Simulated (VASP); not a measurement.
# Cd2Hg (I4/mmm) in VASP: single point with PBE

Aim: the single point of Cd2Hg with PBE.

All numbers are computed with VASP 6.6.1; they aren't measurements. Logs are shortened: lines on timing, memory, paths and dates and some standing lists are left out, and cuts for length are marked.

**1. Starting point**

Symmetry: I4/mmm, No. 139, tetragonal system. Conventional cell: a = 4.035 Å, b = 4.035 Å, c = 8.807 Å, α = 90.00°, β = 90.00°, γ = 90.00°. Cd (site symmetry 4mm) has 5 Cd at 2.93 to 3.21 Å and 5 Hg at 2.94 to 3.21 Å as nearest neighbours. Hg (site symmetry 4/mmm) has 10 Cd at 2.94 to 3.21 Å as nearest neighbours.

The cell comes from a database or a generator and needn't be the stable form of this composition.

**2. Single point, PBE**

INCAR

```
SYSTEM = Cd2Hg
ALGO = Fast ; EDIFF = 1E-7
ENCUT = 520 ; GGA = PE
ISIF = 2 ; ISMEAR = 0
LASPH = .True. ; LCHARG = .True.
LELF = .True. ; LREAL = .False.
LVHAR = .True. ; LWAVE = .False.
NBANDS = 25 ; NELM = 100
PREC = Accurate ; SIGMA = 0.1
```

KPOINTS

```
k-points
0
Gamma
  14 14 14
  0 0 0
```

POSCAR

```
Cd2Hg
1.0
   -2.0176583200      2.0176583200      4.4033100430
    2.0176583200     -2.0176583200      4.4033100430
    2.0176583200      2.0176583200     -4.4033100430
Cd Hg
2 1
Direct
    0.3336920309      0.3336920309      0.0000000000
    0.6663079691      0.6663079691      0.0000000000
    0.0000000000      0.0000000000      0.0000000000
```

Potentials or basis: VASP PAW PBE potentials, release 64 (Cd, Hg).

Run with:

```sh
> cat potpaw_PBE.64/Cd/POTCAR potpaw_PBE.64/Hg/POTCAR > POTCAR
> mpirun -np 1 vasp_std > vasp.out
```

OUTCAR:

```text
SYSTEM = Cd2Hg
   EDIFF = 1E-7
   ENCUT = 520
   GGA = PE
   ISIF = 2
   ISMEAR = 0
   LASPH = .True.
   LREAL = .False.
   NELM = 100
   PREC = Accurate

 ion  position               nearest neighbor table
   1  0.334  0.334  0.000-   2 2.93   3 2.94   3 3.21   3 3.21   3 3.21   3 3.21   2 3.21   2 3.21
                             2 3.21   2 3.21
   2  0.666  0.666  0.000-   1 2.93   3 2.94   3 3.21   3 3.21   3 3.21   3 3.21   1 3.21   1 3.21
                             1 3.21   1 3.21
   3  0.000  0.000  0.000-   1 2.94   2 2.94   2 3.21   1 3.21   2 3.21   2 3.21   2 3.21   1 3.21
                             1 3.21   1 3.21

  LATTYP: Found a body centered tetragonal cell.
 ALAT       =     4.0353166400
 C/A-ratio  =     2.1823863829

  Lattice vectors:

 A1 = (  -2.0176583200,   2.0176583200,   4.4033100430)
 A2 = (   2.0176583200,  -2.0176583200,   4.4033100430)
 A3 = (   2.0176583200,   2.0176583200,  -4.4033100430)

Analysis of symmetry for initial positions (statically):
=====================================================================
 Subroutine PRICEL returns:
 Original cell was already a primitive cell.

 Routine SETGRP: Setting up the symmetry group for a
 body centered tetragonal supercell.

 Subroutine GETGRP returns: Found 16 space group operations
 (whereof 16 operations were pure point group operations)
 out of a pool of 16 trial point group operations.

The static configuration has the point symmetry D_4h.

Analysis of symmetry for dynamics (positions and initial velocities):
=====================================================================
 Subroutine PRICEL returns:
 Original cell was already a primitive cell.

 Routine SETGRP: Setting up the symmetry group for a
 body centered tetragonal supercell.

 Subroutine GETGRP returns: Found 16 space group operations
 (whereof 16 operations were pure point group operations)
 out of a pool of 16 trial point group operations.

The dynamic configuration has the point symmetry D_4h.

 Subroutine INISYM returns: Found 16 space group operations
 (whereof 16 operations are pure point group operations),
 and found     1 'primitive' translations

----------------------------------------------------------------------------------------

                                     Primitive cell

  volume of cell :      71.7025

  direct lattice vectors                    reciprocal lattice vectors
    -2.017658320  2.017658320  4.403310043     0.000000000  0.247812028  0.113550941
     2.017658320 -2.017658320  4.403310043     0.247812028  0.000000000  0.113550941
     2.017658320  2.017658320 -4.403310043     0.247812028  0.247812028  0.000000000

  length of vectors
     5.247001956  5.247001956  5.247001956     0.272588733  0.272588733  0.350459131

  position of ions in fractional coordinates (direct lattice)
     0.333692031  0.333692031  0.000000000
     0.666307969  0.666307969  0.000000000
     0.000000000  0.000000000  0.000000000

  ion indices of the primitive-cell ions
   primitive index   ion index
                 1           1
                 2           2
                 3           3

----------------------------------------------------------------------------------------

 KPOINTS: k-points

Automatic generation of k-mesh.
 Grid dimensions read from file:
 generate k-points for:   14   14   14

 Generating k-lattice:

  Cartesian coordinates                     Fractional coordinates (reciprocal lattice)
     0.000000000  0.017700859  0.008110782     0.071428571  0.000000000  0.000000000
     0.017700859  0.000000000  0.008110782     0.000000000  0.071428571  0.000000000
     0.017700859  0.017700859  0.000000000     0.000000000  0.000000000  0.071428571

  Length of vectors
     0.019470624  0.019470624  0.025032795

  Shift w.r.t. Gamma in fractional coordinates (k-lattice)
     0.000000000  0.000000000  0.000000000

 Subroutine IBZKPT returns following result:
 ===========================================

 Found    244 irreducible k-points:

 Following reciprocal coordinates:
            Coordinates               Weight
  0.000000  0.000000  0.000000      1.000000
  0.071429  0.000000 -0.000000      8.000000
  0.142857  0.000000 -0.000000      8.000000
  0.214286  0.000000 -0.000000      8.000000
  0.285714  0.000000 -0.000000      8.000000
  0.357143  0.000000 -0.000000      8.000000
[... 16 lines left out ...]
  0.214286  0.142857 -0.000000     16.000000
  0.285714  0.142857 -0.000000     16.000000
 [... further k-points ...]
   k-points           NKPTS =    244   k-points in BZ     NKDIM =    244   number of bands    NBANDS=     25
   number of dos      NEDOS =    301   number of ions     NIONS =      3
   total plane-waves  NPLWV =  64000
   dimension x,y,z NGX =    40 NGY =   40 NGZ =   40
   dimension x,y,z NGXF=    80 NGYF=   80 NGZF=   80
   ions per type =               2   1
   NGX,Y,Z   is equivalent  to a cutoff of  12.67, 12.67, 12.67 a.u.
   NGXF,Y,Z  is equivalent  to a cutoff of  25.35, 25.35, 25.35 a.u.
 SYSTEM =  Cd2Hg
   PREC   = accura    normal or accurate (medium, high low for compatibility)
   ISTART =      0    job   : 0-new  1-cont  2-samecut
   ICHARG =      2    charge: 1-file 2-atom 10-const
   ISPIN  =      1    spin polarized calculation?
   LNONCOLLINEAR =      F non collinear calculations
   LSORBIT =      F    spin-orbit coupling
   LASPH  =      T    aspherical Exc in radial PAW
   ENCUT  =  520.0 eV  38.22 Ry    6.18 a.u.   9.76  9.76  9.76*2*pi/ulx,y,z
   NELM   =    100;   NELMIN=  2; NELMDL= -5     # of ELM steps
   EDIFF  = 0.1E-06   stopping-criterion for ELM
   LREAL  =      F    real-space projection
   EDIFFG = 0.1E-05   stopping-criterion for IOM
   NSW    =      0    number of steps for IOM
   IBRION =     -1    ionic relax: 0-MD 1-quasi-New 2-CG
   NFREE  =      0    steps in history (QN), initial steepest desc. (CG)
   ISIF   =      2    stress and relaxation
   ISYM   =      2    0-nonsym 1-usesym 2-fastsym
   POTIM  = 0.5000    time-step for ionic-motion
   TEBEG  =    0.0;   TEEND  =   0.0 temperature during run
   PSTRESS=    0.0 pullay stress
   NELECT =      36.0000    total number of electrons
   NUPDOWN=      -1.0000    fix difference up-down
   EMIN   =  10.00;   EMAX   =-10.00  energy-range for DOS
   EFERMI =   0.00;   METHOD = LEGACY
   ISMEAR =     0;   SIGMA  =   0.10  broadening in eV -4-tet -1-fermi 0-gaus
   EFERMI_NEDOS =   21; number of points for ismear=-14 and -15
   IALGO  =     68    algorithm
   IMIX   =      4    mixing-type and parameters
     AMIX     =   0.40;   BMIX     =  1.00
     AMIX_MAG =   1.60;   BMIX_MAG =  1.00
  volume/ion in A,a.u.               =      23.90       161.29
  Fermi-wavevector in a.u.,A,eV,Ry     =   1.301160  2.458837 23.034913  1.693018
  Thomas-Fermi vector in A             =   2.432312
   LORBIT       =      0    0 simple, 1 ext, 2 COOP (PROOUT), +10 PAW based schemes
   GGA     = PE    functional components
   LHFCALC =     F    Hartree Fock is set to
   AEXX    =    0.0000 exact exchange contribution
   IVDW    =     0    specifies the selected vdW correction
   LEPSILON=     F    determine dielectric tensor
   LRPA    =     F    only Hartree local field effects (RPA)
 non-spin polarized calculation
 RMM-DIIS sequential band-by-band and
 Gauss-broadening in eV      SIGMA  =   0.10
  energy-cutoff  :      520.00
  volume of cell :       71.70
 maximum number of plane-waves:      1961
   NGX = 19   NGY = 19   NGZ = 19

 number of electron      35.9999999 magnetization

 Free energy of the ion-electron system (eV)
  ---------------------------------------------------
  ext. energy  EPLUGINS =         0.00000000
  ---------------------------------------------------
  free energy    TOTEN  =        -1.66316628 eV

  energy without entropy =       -1.65825560  energy(sigma->0) =       -1.66071094

 E-fermi :   2.4618     XC(G=0): -10.5841

 val. band max:        2.4584026953   @ k =  -0.0714   0.2143   0.0714
 cond. band min:       2.4672669499   @ k =  -0.4286   0.2143   0.0714
 fundamental gap:      0.0088642546
 Fermi energy:         2.4618354872

 k-point     1 :       0.0000    0.0000    0.0000
  band No.  band energies     occupation
      1      -6.7010      2.00000
      2      -6.6797      2.00000
      3      -6.5905      2.00000
      4      -6.3628      2.00000
      5      -6.3628      2.00000
      6      -6.3171      2.00000
[... 17 lines left out ...]
     24       6.9007      0.00000
     25       9.6657      0.00000

 k-point     2 :       0.0714    0.0000   -0.0000
  band No.  band energies     occupation
      1      -6.6997      2.00000
      2      -6.6751      2.00000
      3      -6.5879      2.00000
      4      -6.3959      2.00000
      5      -6.3769      2.00000
      6      -6.3361      2.00000
[... 17 lines left out ...]
     24       7.7031      0.00000
     25       9.9862      0.00000

 k-point     3 :       0.1429    0.0000   -0.0000
  band No.  band energies     occupation
      1      -6.7011      2.00000
      2      -6.6656      2.00000
      3      -6.5834      2.00000
      4      -6.4656      2.00000
      5      -6.4213      2.00000
      6      -6.3462      2.00000
[... 17 lines left out ...]
     24       8.4762      0.00000
     25      10.8195      0.00000

 k-point     4 :       0.2143    0.0000   -0.0000
  band No.  band energies     occupation
      1      -6.7119      2.00000
      2      -6.6638      2.00000
      3      -6.6025      2.00000
      4      -6.5135      2.00000
      5      -6.4831      2.00000
      6      -6.3335      2.00000
[... 17 lines left out ...]
     24       9.0816      0.00000
     25      11.3475      0.00000
[... 477 lines left out ...]
 k-point    22 :       0.1429    0.1429   -0.0000
  band No.  band energies     occupation
      1      -6.7335      2.00000
      2      -6.6489      2.00000
      3      -6.5730      2.00000
      4      -6.5483      2.00000
      5      -6.4755      2.00000
      6      -6.3262      2.00000
[... 17 lines left out ...]
     24      10.0651      0.00000
     25      11.0103      0.00000

 k-point    23 :       0.2143    0.1429   -0.0000
  band No.  band energies     occupation
      1      -6.7574      2.00000
      2      -6.6888      2.00000
      3      -6.5728      2.00000
      4      -6.5523      2.00000
      5      -6.4988      2.00000
      6      -6.3036      2.00000
[... 17 lines left out ...]
     24       9.5751      0.00000
     25      11.4432      0.00000

 k-point    24 :       0.2857    0.1429   -0.0000
  band No.  band energies     occupation
      1      -6.7848      2.00000
      2      -6.7211      2.00000
      3      -6.6134      2.00000
      4      -6.5632      2.00000
      5      -6.4776      2.00000
      6      -6.2759      2.00000
[... 17 lines left out ...]
     24      10.0201      0.00000
     25      11.3238      0.00000

 [... further k-points ...]

------------------------ aborting loop because EDIFF is reached ----------------------------------------

  FORCE on cell =-STRESS in cart. coord.  units (eV):
  Direction    XX          YY          ZZ          XY          YZ          ZX
  --------------------------------------------------------------------------------------
  -------------------------------------------------------------------------------------
  Total        0.0802417      0.0802417      0.1754088      0.0000000      0.0000000     -0.0000000
  in kB        1.7929835      1.7929835      3.9194708      0.0000000      0.0000000     -0.0000000
  external PRESSURE =       2.5018126 kB  Pullay stress =       0.0000000 kB

 VOLUME and BASIS-vectors are now :
 -----------------------------------------------------------------------------
  energy-cutoff  :      520.00
  volume of cell :       71.70
      direct lattice vectors                 reciprocal lattice vectors
    -2.017658320  2.017658320  4.403310043     0.000000000  0.247812028  0.113550941
     2.017658320 -2.017658320  4.403310043     0.247812028  0.000000000  0.113550941
     2.017658320  2.017658320 -4.403310043     0.247812028  0.247812028  0.000000000

 POSITION                                       TOTAL-FORCE (eV/Angst)
 -----------------------------------------------------------------------------------
      0.00000      0.00000      2.93870        -0.000000     -0.000000      0.001645
      0.00000      0.00000      5.86792         0.000000      0.000000     -0.001645
      0.00000      0.00000      0.00000        -0.000000     -0.000000      0.000000
 -----------------------------------------------------------------------------------
    total drift:                                0.000000      0.000000     -0.000000

  FREE ENERGIE OF THE ION-ELECTRON SYSTEM (eV)
  ---------------------------------------------------
  free  energy   TOTEN  =        -1.6631662768 eV

  energy  without entropy=       -1.6582556028  energy(sigma->0) =       -1.66071094
```

It took 3.7 min on 1 thread of Intel Xeon 6975P-C (Granite Rapids), shared host; peak memory 0.55 GiB.

What came out:

- Free energy: -1.6632 eV
- Pressure: 0.3 GPa
- Band gap on the k mesh: none (metal or under the smearing width)

Levels at points of the mesh, in eV from the Fermi level:
| k point | band 14 | band 15 | band 16 | band 17 | band 18 | band 19 | band 20 | band 21 | band 22 | band 23 |
| --- | --- | --- | --- | --- | --- | --- | --- | --- | --- | --- |
| (0.00, 0.00, 0.00) | -7.10 | -7.08 | -6.80 | 0.80 | 1.11 | 3.34 | 3.86 | 4.19 | 4.19 | 4.44 |
| (0.50, 0.00, 0.00) | -6.84 | -6.82 | -5.26 | -4.84 | -1.04 | 0.31 | 5.27 | 5.59 | 6.13 | 6.29 |
| (0.50, 0.50, 0.00) | -6.92 | -6.77 | -3.27 | -2.42 | -1.18 | -1.08 | 0.44 | 0.78 | 5.35 | 5.48 |
| (0.50, 0.50, 0.50) | -6.89 | -6.80 | -6.18 | -5.87 | 1.31 | 1.31 | 1.98 | 6.45 | 9.70 | 9.90 |
